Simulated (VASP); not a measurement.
# ScIn3 (Pm-3m) in VASP: relaxation of the atoms with r2SCAN

Aim: the relaxation of the atoms of ScIn3 with r2SCAN.

Program: VASP 6.6.1. These are calculated values, not measurements. Logs are shortened: lines on timing, memory, paths and dates and some standing lists are left out, and cuts for length are marked.

## 1. The cell of the first run

Symmetry: Pm-3m, No. 221, cubic system. The conventional cell has a = 4.403 Å, b = 4.403 Å, c = 4.403 Å, α = 90.00°, β = 90.00°, γ = 90.00°. Sc (site symmetry m-3m) has 12 In at 3.11 Å within 4.1 Å. In (site symmetry 4/mmm) has 4 Sc at 3.11 Å and 8 In at 3.11 Å within 4.1 Å.

## 2. Relaxation of the atoms, r2SCAN

Contents of POSCAR:

```
ScIn3
1.0
    4.4031600500      0.0000000000      0.0000000000
    0.0000000000      4.4031600500      0.0000000000
    0.0000000000      0.0000000000      4.4031600500
Sc In
1 3
Direct
    0.0000000000      0.0000000000      0.0000000000
    0.0000000000      0.5000000000      0.5000000000
    0.5000000000      0.0000000000      0.5000000000
    0.5000000000      0.5000000000      0.0000000000
```

Contents of INCAR.step1:

```
ALGO     = Normal         # electronic algorithm
EDIFF    = 1E-4           # SCF threshold, eV
ENCUT    = 520            # plane-wave cutoff, eV
GGA      = PE             # functional
ISMEAR   = -1             # smearing method
KPAR     = 4            
LASPH    = True           # aspherical terms in the spheres
LCHARG   = False          # write CHGCAR
LREAL    = False          # projectors in reciprocal space
LWAVE    = True           # write WAVECAR
NELM     = 60             # most SCF steps
PREC     = Accurate       # precision mode
SIGMA    = 0.1            # smearing width, eV
```

Contents of INCAR.step2:

```
ALGO     = Normal         # electronic algorithm
EDIFF    = 1E-6           # SCF threshold, eV
EDIFFG   = -0.01          # ionic threshold
ENCUT    = 520            # plane-wave cutoff, eV
IBRION   = 2              # ionic algorithm
ISIF     = 2              # what is computed and relaxed
ISMEAR   = -1             # smearing method
ISTART   = 1            
KPAR     = 4            
LASPH    = True           # aspherical terms in the spheres
LCHARG   = False          # write CHGCAR
LMIXTAU  = True         
LREAL    = False          # projectors in reciprocal space
LWAVE    = False          # write WAVECAR
METAGGA  = R2SCAN         # meta-GGA
NELM     = 60             # most SCF steps
NSW      = 50             # ionic steps
PREC     = Accurate       # precision mode
SIGMA    = 0.1            # smearing width, eV
```

Contents of KPOINTS:

```
k-points
0
Gamma
  8 8 8
```

Potentials or basis: VASP PAW PBE potentials, release 64 (Sc_sv, In_d).

Started as:

```bash
$ cat potpaw_PBE.64/Sc_sv/POTCAR potpaw_PBE.64/In_d/POTCAR > POTCAR
$ cp INCAR.step1 INCAR
$ mpirun -np 4 vasp_std > vasp.out
$ cp INCAR.step2 INCAR
$ mpirun -np 4 vasp_std > vasp.out
```

OUTCAR:

```text
EDIFF = 1E-6
   EDIFFG = -0.01
   ENCUT = 520
   IBRION = 2
   ISIF = 2
   ISMEAR = -1
   ISTART = 1
   LASPH = True
   LREAL = False
   METAGGA = R2SCAN
   NELM = 60
   NSW = 50
   PREC = Accurate

 ion  position               nearest neighbor table
   1  0.000  0.000  0.000-   2 3.11   3 3.11   4 3.11   2 3.11   3 3.11   2 3.11   4 3.11   2 3.11
                             3 3.11   4 3.11   3 3.11   4 3.11
   2  0.000  0.500  0.500-   1 3.11   3 3.11   4 3.11   1 3.11   4 3.11   1 3.11   3 3.11   1 3.11
                             3 3.11   4 3.11   4 3.11   3 3.11
   3  0.500  0.000  0.500-   1 3.11   2 3.11   4 3.11   1 3.11   4 3.11   2 3.11   4 3.11   4 3.11
                             1 3.11   2 3.11   1 3.11   2 3.11
   4  0.500  0.500  0.000-   1 3.11   2 3.11   3 3.11   2 3.11   3 3.11   1 3.11   3 3.11   3 3.11
                             1 3.11   2 3.11   2 3.11   1 3.11

  LATTYP: Found a simple cubic cell.
 ALAT       =     4.4031600500

  Lattice vectors:

 A1 = (   4.4031600500,   0.0000000000,   0.0000000000)
 A2 = (   0.0000000000,   4.4031600500,   0.0000000000)
 A3 = (   0.0000000000,   0.0000000000,   4.4031600500)

Analysis of symmetry for initial positions (statically):
=====================================================================
 Subroutine PRICEL returns:
 Original cell was already a primitive cell.

 Routine SETGRP: Setting up the symmetry group for a
 simple cubic supercell.

 Subroutine GETGRP returns: Found 48 space group operations
 (whereof 48 operations were pure point group operations)
 out of a pool of 48 trial point group operations.

The static configuration has the point symmetry O_h .

Analysis of symmetry for dynamics (positions and initial velocities):
=====================================================================
 Subroutine PRICEL returns:
 Original cell was already a primitive cell.

 Routine SETGRP: Setting up the symmetry group for a
 simple cubic supercell.

 Subroutine GETGRP returns: Found 48 space group operations
 (whereof 48 operations were pure point group operations)
 out of a pool of 48 trial point group operations.

The dynamic configuration has the point symmetry O_h .

 Subroutine INISYM returns: Found 48 space group operations
 (whereof 48 operations are pure point group operations),
 and found     1 'primitive' translations

----------------------------------------------------------------------------------------

                                     Primitive cell

  volume of cell :      85.3677

  direct lattice vectors                    reciprocal lattice vectors
     4.403160050  0.000000000  0.000000000     0.227109619  0.000000000  0.000000000
     0.000000000  4.403160050  0.000000000     0.000000000  0.227109619  0.000000000
     0.000000000  0.000000000  4.403160050     0.000000000  0.000000000  0.227109619

  length of vectors
     4.403160050  4.403160050  4.403160050     0.227109619  0.227109619  0.227109619

  position of ions in fractional coordinates (direct lattice)
     0.000000000  0.000000000  0.000000000
     0.000000000  0.500000000  0.500000000
     0.500000000  0.000000000  0.500000000
     0.500000000  0.500000000  0.000000000

  ion indices of the primitive-cell ions
   primitive index   ion index
                 1           1
                 2           2
                 3           3
                 4           4

----------------------------------------------------------------------------------------

 KPOINTS: k-points

Automatic generation of k-mesh.
 Grid dimensions read from file:
 generate k-points for:    8    8    8

 Generating k-lattice:

  Cartesian coordinates                     Fractional coordinates (reciprocal lattice)
     0.028388702  0.000000000  0.000000000     0.125000000  0.000000000  0.000000000
     0.000000000  0.028388702  0.000000000     0.000000000  0.125000000  0.000000000
     0.000000000  0.000000000  0.028388702     0.000000000  0.000000000  0.125000000

  Length of vectors
     0.028388702  0.028388702  0.028388702

  Shift w.r.t. Gamma in fractional coordinates (k-lattice)
     0.000000000  0.000000000  0.000000000

 Subroutine IBZKPT returns following result:
 ===========================================

 Found     35 irreducible k-points:

 Following reciprocal coordinates:
            Coordinates               Weight
  0.000000  0.000000  0.000000      1.000000
  0.125000  0.000000  0.000000      6.000000
  0.250000  0.000000  0.000000      6.000000
  0.375000  0.000000  0.000000      6.000000
  0.500000  0.000000  0.000000      3.000000
  0.125000  0.125000  0.000000     12.000000
[... 16 lines left out ...]
  0.375000  0.375000  0.125000     24.000000
  0.500000  0.375000  0.125000     24.000000
 [... further k-points ...]
   k-points           NKPTS =     35   k-points in BZ     NKDIM =     35   number of bands    NBANDS=     30
   number of dos      NEDOS =    301   number of ions     NIONS =      4
   total plane-waves  NPLWV =  46656
   dimension x,y,z NGX =    36 NGY =   36 NGZ =   36
   dimension x,y,z NGXF=    72 NGYF=   72 NGZF=   72
   ions per type =               1   3
   NGX,Y,Z   is equivalent  to a cutoff of  13.59, 13.59, 13.59 a.u.
   NGXF,Y,Z  is equivalent  to a cutoff of  27.18, 27.18, 27.18 a.u.
 SYSTEM =  unknown system
   PREC   = accura    normal or accurate (medium, high low for compatibility)
   ISTART =      1    job   : 0-new  1-cont  2-samecut
   ICHARG =      0    charge: 1-file 2-atom 10-const
   ISPIN  =      1    spin polarized calculation?
   LNONCOLLINEAR =      F non collinear calculations
   LSORBIT =      F    spin-orbit coupling
   LASPH  =      T    aspherical Exc in radial PAW
   ENCUT  =  520.0 eV  38.22 Ry    6.18 a.u.   8.19  8.19  8.19*2*pi/ulx,y,z
   NELM   =     60;   NELMIN=  2; NELMDL=  0     # of ELM steps
   EDIFF  = 0.1E-05   stopping-criterion for ELM
   LREAL  =      F    real-space projection
   EDIFFG = -.1E-01   stopping-criterion for IOM
   NSW    =     50    number of steps for IOM
   IBRION =      2    ionic relax: 0-MD 1-quasi-New 2-CG
   NFREE  =      1    steps in history (QN), initial steepest desc. (CG)
   ISIF   =      2    stress and relaxation
   ISYM   =      2    0-nonsym 1-usesym 2-fastsym
   POTIM  = 0.5000    time-step for ionic-motion
   TEBEG  =    0.0;   TEEND  =   0.0 temperature during run
   PSTRESS=    0.0 pullay stress
   NELECT =      50.0000    total number of electrons
   NUPDOWN=      -1.0000    fix difference up-down
   EMIN   =  10.00;   EMAX   =-10.00  energy-range for DOS
   EFERMI =   0.00;   METHOD = LEGACY
   ISMEAR =    -1;   SIGMA  =   0.10  broadening in eV -4-tet -1-fermi 0-gaus
   EFERMI_NEDOS =   21; number of points for ismear=-14 and -15
   IALGO  =     38    algorithm
   IMIX   =      4    mixing-type and parameters
     AMIX     =   0.40;   BMIX     =  1.00
     AMIX_MAG =   1.60;   BMIX_MAG =  1.00
  volume/ion in A,a.u.               =      21.34       144.02
  Fermi-wavevector in a.u.,A,eV,Ry     =   1.369726  2.588407 25.526560  1.876149
  Thomas-Fermi vector in A             =   2.495576
   LORBIT       =      0    0 simple, 1 ext, 2 COOP (PROOUT), +10 PAW based schemes
   METAGGA = R2SCAN    functional components
   LHFCALC =     F    Hartree Fock is set to
   AEXX    =    0.0000 exact exchange contribution
   IVDW    =     0    specifies the selected vdW correction
   LEPSILON=     F    determine dielectric tensor
   LRPA    =     F    only Hartree local field effects (RPA)
 conjugate gradient relaxation of ions
 non-spin polarized calculation
  energy-cutoff  :      520.00
  volume of cell :       85.37
 maximum number of plane-waves:      2325
 NGX is ok and might be reduce to    36
   NGX = 17   NGY = 17   NGZ = 17

 number of electron      49.9999974 magnetization

 Free energy of the ion-electron system (eV)
  ---------------------------------------------------
  ext. energy  EPLUGINS =         0.00000000
  ---------------------------------------------------
  free energy    TOTEN  =       -80.64949012 eV

  energy without entropy =      -80.59957267  energy(sigma->0) =      -80.62453139

 E-fermi :   8.9090     XC(G=0): -11.9893

 val. band max:        8.8751654580   @ k =   0.5000   0.2500   0.0000
 cond. band min:       8.9492213595   @ k =   0.3750   0.2500   0.0000
 fundamental gap:      0.0740559016
 Fermi energy:         8.9089687537

 k-point     1 :       0.0000    0.0000    0.0000
  band No.  band energies     occupation
      1     -43.0865      2.00000
      2     -20.7868      2.00000
      3     -20.7868      2.00000
      4     -20.7868      2.00000
      5      -6.9725      2.00000
      6      -6.9525      2.00000
[... 22 lines left out ...]
     29      11.7197      0.00000
     30      12.2400      0.00000

 k-point     2 :       0.1250    0.0000    0.0000
  band No.  band energies     occupation
      1     -43.0865      2.00000
      2     -20.7889      2.00000
      3     -20.7868      2.00000
      4     -20.7868      2.00000
      5      -6.9484      2.00000
      6      -6.9456      2.00000
[... 22 lines left out ...]
     29      11.4409      0.00000
     30      11.9791      0.00000

 k-point     3 :       0.2500    0.0000    0.0000
  band No.  band energies     occupation
      1     -43.0863      2.00000
      2     -20.7942      2.00000
      3     -20.7870      2.00000
      4     -20.7870      2.00000
      5      -6.9281      2.00000
      6      -6.8830      2.00000
[... 22 lines left out ...]
     29      10.3900      0.00000
     30      12.0360      0.00000

 k-point     4 :       0.3750    0.0000    0.0000
  band No.  band energies     occupation
      1     -43.0861      2.00000
      2     -20.7994      2.00000
      3     -20.7872      2.00000
      4     -20.7872      2.00000
      5      -6.9092      2.00000
      6      -6.8012      2.00000
[... 616 lines left out ...]
     29      10.8732      0.00000
     30      11.6779      0.00000

 k-point    23 :       0.3750    0.3750    0.1250
  band No.  band energies     occupation
      1     -43.0858      2.00000
      2     -20.7977      2.00000
      3     -20.7969      2.00000
      4     -20.7890      2.00000
      5      -6.7860      2.00000
      6      -6.7260      2.00000
[... 22 lines left out ...]
     29      11.5499      0.00000
     30      12.2220      0.00000

 k-point    24 :       0.5000    0.3750    0.1250
  band No.  band energies     occupation
      1     -43.0857      2.00000
      2     -20.7990      2.00000
      3     -20.7970      2.00000
      4     -20.7890      2.00000
      5      -6.7494      2.00000
      6      -6.7109      2.00000
[... 22 lines left out ...]
     29      11.5224      0.00000
     30      12.1512      0.00000

 [... further k-points ...]

------------------------ aborting loop because EDIFF is reached ----------------------------------------

  FORCE on cell =-STRESS in cart. coord.  units (eV):
  Direction    XX          YY          ZZ          XY          YZ          ZX
  --------------------------------------------------------------------------------------
  -------------------------------------------------------------------------------------
  Total        2.4979324      2.4979324      2.4979324     -0.0000000     -0.0000000      0.0000000
  in kB       46.8811051     46.8811051     46.8811051     -0.0000000     -0.0000000      0.0000000
  external PRESSURE =      46.8811051 kB  Pullay stress =       0.0000000 kB

 VOLUME and BASIS-vectors are now :
 -----------------------------------------------------------------------------
  energy-cutoff  :      520.00
  volume of cell :       85.37
      direct lattice vectors                 reciprocal lattice vectors
     4.403160050  0.000000000  0.000000000     0.227109619  0.000000000  0.000000000
     0.000000000  4.403160050  0.000000000     0.000000000  0.227109619  0.000000000
     0.000000000  0.000000000  4.403160050     0.000000000  0.000000000  0.227109619

 POSITION                                       TOTAL-FORCE (eV/Angst)
 -----------------------------------------------------------------------------------
      0.00000      0.00000      0.00000         0.000000      0.000000      0.000000
      0.00000      2.20158      2.20158         0.000000      0.000000      0.000000
      2.20158      0.00000      2.20158         0.000000      0.000000      0.000000
      2.20158      2.20158      0.00000         0.000000      0.000000      0.000000
 -----------------------------------------------------------------------------------
    total drift:                                0.000000      0.000000      0.000000

  FREE ENERGIE OF THE ION-ELECTRON SYSTEM (eV)
  ---------------------------------------------------
  free  energy   TOTEN  =       -80.6494901164 eV

  energy  without entropy=      -80.5995726702  energy(sigma->0) =      -80.62453139

 reached required accuracy - stopping structural energy minimisation
```

It took 3.9 min on 4 MPI ranks of AMD EPYC 7R43 (Zen 3), shared host; peak memory 0.22 GiB.

What came out:

```yaml
Free_energy: -80.6495 eV
Pressure_after_relaxing: 4.7 GPa
Band_gap_on_the_k_mesh: zero (bands 25 and 26 overlap by 3.76 eV)
```

Final structure:
```
Sc In
1.0
     4.40316    0.00000    0.00000
     0.00000    4.40316    0.00000
     0.00000    0.00000    4.40316
Sc In
1 3
Direct
  0.00000 0.00000 0.00000
  0.00000 0.50000 0.50000
  0.50000 0.00000 0.50000
  0.50000 0.50000 0.00000
```

Caveat: the relaxation stopped at its first step, so nothing moved; the PAW data sets were made with another functional, which shifts forces and pressure a little; spin-orbit coupling is left out, which moves the levels of the heavy elements.

The gap in the log of VASP goes by the Fermi energy; the results here count the filled bands.